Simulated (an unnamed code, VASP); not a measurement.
# Cross-check of Pd (fcc) between VASP and the unnamed code, part 2 of 2

One calculation is typed for both programs; each brings its own data sets. How far apart do they land? The cell is taken from a series of runs on this material, whose earlier steps may have relaxed, scaled, displaced or heated it; both programs get it as it stands.

VASP 6.6.1 and the unnamed code.

So far. Step 2 (unnamed code: single point, PBE0): The run ends at a pressure of -4.43 GPa.

## (3) VASP: single point, PBE0

Level of this step: PBE0; plane waves and PAW (Pd) (VASP).

The same cell, functional, mesh and smearing now go to VASP, with its own data sets.

Lines of VASP's logs that name or quote its potential files are left out.

The run reads the wave functions of an earlier VASP run, which isn't shown here.

INCAR

```
SYSTEM = Pd
PREC = Accurate
ENCUT = 400
EDIFF = 1E-06
NELM = 100
ISMEAR = -1
SIGMA = 0.05
LREAL = .FALSE.
ALGO = Normal
LHFCALC = .TRUE.
AEXX = 0.25
GGA = PE
LASPH = .TRUE.
NBANDS = 11
PRECFOCK = Fast
LORBIT = 11
LWAVE = .FALSE.
LCHARG = .FALSE.
KPAR = 8
ISIF = 2
```

POSCAR

```
Pd
1.0
    0.0000000000      1.9717802916      1.9717802916
    1.9717802916      0.0000000000      1.9717802916
    1.9717802916      1.9717802916      0.0000000000
Pd
1
Direct
    0.0000000000      0.0000000000      0.0000000000
```

KPOINTS

```
Automatic mesh
0
Gamma
10 10 10
0 0 0
```

The projector-augmented-wave data sets are Pd (PBE family, release 64).

The run is started by

```console
> mpirun -np 8 vasp_std
```

Numbers of over 12 decimals in the logs are rounded to 6 here.

Log:

```text
[banner, memory and clock lines left out]
running    8 mpi-ranks, on    1 nodes
 distrk:  each k-point on    1 cores,    8 groups
 distr:  one band on    1 cores,    1 groups

 POSCAR found type information on POSCAR Pd
 POSCAR found :  1 types and       1 ions
|                                                                             |
|           W    W    AA    RRRRR   N    N  II  N    N   GGGG   !!!           |
|           W    W   A  A   R    R  NN   N  II  NN   N  G    G  !!!           |
|           W    W  A    A  R    R  N N  N  II  N N  N  G       !!!           |
|           W WW W  AAAAAA  RRRRR   N  N N  II  N  N N  G  GGG   !            |
|           WW  WW  A    A  R   R   N   NN  II  N   NN  G    G                |
|           W    W  A    A  R    R  N    N  II  N    N   GGGG   !!!           |
|                                                                             |
|     For optimal performance we recommend to set                             |
|       NCORE = 2 up to number-of-cores-per-socket                            |
|     NCORE specifies how many cores store one orbital (NPAR=cpu/NCORE).      |
|     This setting can greatly improve the performance of VASP for DFT.       |
|     The default, NCORE=1 might be grossly inefficient on modern             |
|     multi-core architectures or massively parallel machines. Do your        |
|     Unfortunately you need to use the default for GW and RPA                |
|     calculations (for HF NCORE is supported but not extensively tested      |
|     yet).                                                                   |
|                                                                             |

 LDA part: xc-table for (Slater+PW92), standard interpolation
 found WAVECAR, reading the header
 POSCAR, INCAR and KPOINTS ok, starting setup
 FFT: planning ... GRIDC
 FFT: planning ... GRID_SOFT
 FFT: planning ... GRID
 reading WAVECAR
 the WAVECAR file was read successfully
 initial charge from wavefunction
 entering main loop
       N       E                     dE             d eps       ncg     rms          rms(c)
DAV:   1    -0.651553731778E+01   -0.65155E+01   -0.53147E-01  1438   0.397E+00    0.100E+00
DAV:   2    -0.652970262564E+01   -0.14165E-01   -0.29087E-02  1346   0.136E+00    0.734E-01
DAV:   3    -0.652746063587E+01    0.22420E-02   -0.11209E-02  1274   0.966E-01    0.468E-01
DAV:   4    -0.652787634014E+01   -0.41570E-03   -0.18084E-03  1258   0.294E-01    0.298E-01
DAV:   5    -0.652805162513E+01   -0.17528E-03   -0.78088E-05  1199   0.608E-02    0.174E-01
DAV:   6    -0.652829899920E+01   -0.24737E-03   -0.42494E-05  1220   0.604E-02    0.995E-02
DAV:   7    -0.652850949087E+01   -0.21049E-03   -0.14736E-05  1112   0.257E-02    0.591E-02
DAV:   8    -0.652857730882E+01   -0.67818E-04   -0.52586E-06   649   0.116E-02    0.360E-02
DAV:   9    -0.652860035412E+01   -0.23045E-04   -0.18993E-06   637   0.655E-03    0.221E-02
DAV:  10    -0.652862192855E+01   -0.21574E-04   -0.59999E-07   607   0.286E-03    0.133E-02
DAV:  11    -0.652864413210E+01   -0.22204E-04   -0.26560E-07   598   0.191E-03    0.798E-03
DAV:  12    -0.652866450770E+01   -0.20376E-04   -0.16159E-07   589   0.156E-03    0.483E-03
DAV:  13    -0.652868359959E+01   -0.19092E-04   -0.95015E-08   580   0.116E-03    0.295E-03
DAV:  14    -0.652870568563E+01   -0.22086E-04   -0.52368E-08   571   0.823E-04    0.183E-03
DAV:  15    -0.652873365717E+01   -0.27972E-04   -0.38951E-08   571   0.665E-04    0.117E-03
DAV:  16    -0.652876263781E+01   -0.28981E-04   -0.40739E-08   571   0.632E-04    0.787E-04
DAV:  17    -0.652878322025E+01   -0.20582E-04   -0.34876E-08   571   0.572E-04    0.570E-04
DAV:  18    -0.652879299880E+01   -0.97785E-05   -0.21782E-08   571   0.465E-04    0.433E-04
DAV:  19    -0.652879639614E+01   -0.33973E-05   -0.11044E-08   571   0.339E-04    0.326E-04
DAV:  20    -0.652879736702E+01   -0.97088E-06   -0.46402E-09   571   0.221E-04
   1 F= -.65287974E+01 E0= -.65275658E+01  d E =-.246313E-02
```

From OUTCAR (step 3):

```text
ion  position               nearest neighbor table
   1  0.000  0.000  0.000-

  LATTYP: Found a face centered cubic cell.
 ALAT       =     3.9435605832

 Subroutine GETGRP returns: Found 48 space group operations
 (whereof 48 operations were pure point group operations)

The static configuration has the point symmetry O_h .

 Found     47 irreducible k-points:

   k-points           NKPTS =     47   k-points in BZ     NKDIM =   1000   number of bands    NBANDS=     11

   dimension x,y,z NGX =    18 NGY =   18 NGZ =   18
   dimension x,y,z NGXF=    36 NGYF=   36 NGZF=   36

   ENCUT  =  400.0 eV  29.40 Ry    5.42 a.u.   4.55  4.55  4.55*2*pi/ulx,y,z

   NELECT =      10.0000    total number of electrons

 k-points in reciprocal lattice and weights: Automatic mesh
   0.00000000  0.00000000  0.00000000       0.001
   0.10000000  0.00000000  0.00000000       0.008
   0.20000000  0.00000000  0.00000000       0.008
   0.30000000  0.00000000  0.00000000       0.008
   0.40000000  0.00000000  0.00000000       0.008
   0.50000000  0.00000000  0.00000000       0.004
   0.10000000  0.10000000  0.00000000       0.006
   0.20000000  0.10000000  0.00000000       0.024
   0.30000000  0.10000000  0.00000000       0.024
[...]
-0.30000000  0.40000000  0.20000000       0.024
  -0.30000000  0.50000000  0.20000000       0.012

  exchange ACFDT corr.  =         0.00000000  see jH, gK, PRB 81, 115126

 average (electrostatic) potential at core
       1 -64.4730

 E-fermi :   8.3085

 k-point     1 :       0.0000    0.0000    0.0000
  band No.  band energies     occupation
    ...
      2       4.9242      2.00000
      3       4.9242      2.00000
      4       4.9242      2.00000
      5       6.3832      2.00000
      6       6.3832      2.00000
      7      27.5278      0.00000
      8      32.2985      0.00000
      9      32.2985      0.00000
     10      32.2985      0.00000
     11      37.2444      0.00000

 k-point     2 :       0.1000    0.0000    0.0000
  band No.  band energies     occupation
    ...
      2       4.8187      2.00000
      3       5.0520      2.00000
      4       5.0520      2.00000
      5       6.3430      2.00000
      6       6.3430      2.00000
      7      27.8498      0.00000
      8      30.2584      0.00000
      9      32.6921      0.00000
     10      32.6921      0.00000
     11      37.8919      0.00000

 k-point     3 :       0.2000    0.0000    0.0000
  band No.  band energies     occupation
    ...
      2       4.8280      2.00000
      3       5.2112      2.00000
      4       5.2112      2.00000
      5       6.4593      2.00000
      6       6.4593      2.00000
      7      26.4693      0.00000
      8      28.7224      0.00000
      9      33.6095      0.00000
     10      33.6095      0.00000
     11      36.1985      0.00000

  Total       -0.4371146     -0.4371146     -0.4371146      0.0000000      0.0000000      0.0000000
  in kB      -45.6772933    -45.6772933    -45.6772933      0.0000000      0.0000000      0.0000000
  external PRESSURE =     -45.6772933 kB  Pullay stress =       0.0000000 kB

  energy-cutoff  :      400.00
  volume of cell :       15.33
      direct lattice vectors                 reciprocal lattice vectors
     0.000000000  1.971780292  1.971780292    -0.253577948  0.253577948  0.253577948
     1.971780292  0.000000000  1.971780292     0.253577948 -0.253577948  0.253577948
     1.971780292  1.971780292  0.000000000     0.253577948  0.253577948 -0.253577948

 POSITION                                       TOTAL-FORCE (eV/Angst)
 -----------------------------------------------------------------------------------
      0.00000      0.00000      0.00000        -0.000000     -0.000000      0.000000
 -----------------------------------------------------------------------------------
    total drift:                               -0.000000     -0.000000     -0.000000

  FREE ENERGIE OF THE ION-ELECTRON SYSTEM (eV)
  ---------------------------------------------------
  free  energy   TOTEN  =        -6.5287973670 eV

  energy  without entropy=       -6.5263342324  energy(sigma->0) =       -6.52756580

 total charge
# of ion       s       p       d       tot
------------------------------------------
    1        0.503   0.394   8.598   9.495

[... 3 further parts left out ...]
```

The k-mesh is coarse for a metal.

The run ends at a pressure of -4.57 GPa.

## (4) Side by side

Known differences besides the potentials themselves: exact exchange at q = 0 is treated differently, which shows on coarse meshes; VASP keeps PBE cores, the unnamed code makes them for the functional; the data sets hold 18 valence electrons in the unnamed code (on its default PAW (the set named soft_2) files) and 10 in VASP; the cutoff is 420 eV in the unnamed code and 400 eV in VASP; VASP takes a coarser grid for exact exchange (PRECFOCK = Fast). Total energies have different zeros and are not compared.

The two programs side by side:

```
      quantity  unnamed  VASP  difference
pressure (GPa)   -4.43  -4.57       +0.13
```

## (5) Summary of results

```yaml
difference_in_pressure_single_point_pbe0: 0.13 GPa
```

**Reading.** The difference in pressure is 0.13 GPa (single point, PBE0), within the 1 GPa picked in this series as the mark of a large difference. The data sets hold unlike numbers of valence electrons (18 in the unnamed code and 10 in VASP), so part of the differences may come from the potentials. Such differences can come from data sets, numerical settings and the points named under the comparisons, not from the functional's error against experiment.

[Lines on the potential files, build, host, timing and source positions are cut from VASP's logs without a mark.]

[Logs are printed without paths, hosts, clocks, repeated set-up lines and the standing remarks that a program may print on its own settings, such as how far it seeks lower states.]

[Hosts, paths, dates, database ids (printed as entryN), source tags and the programs' standing remarks are cut or masked in the printed files.]

[VASP runs that did not converge can be left out without a line of their own.]
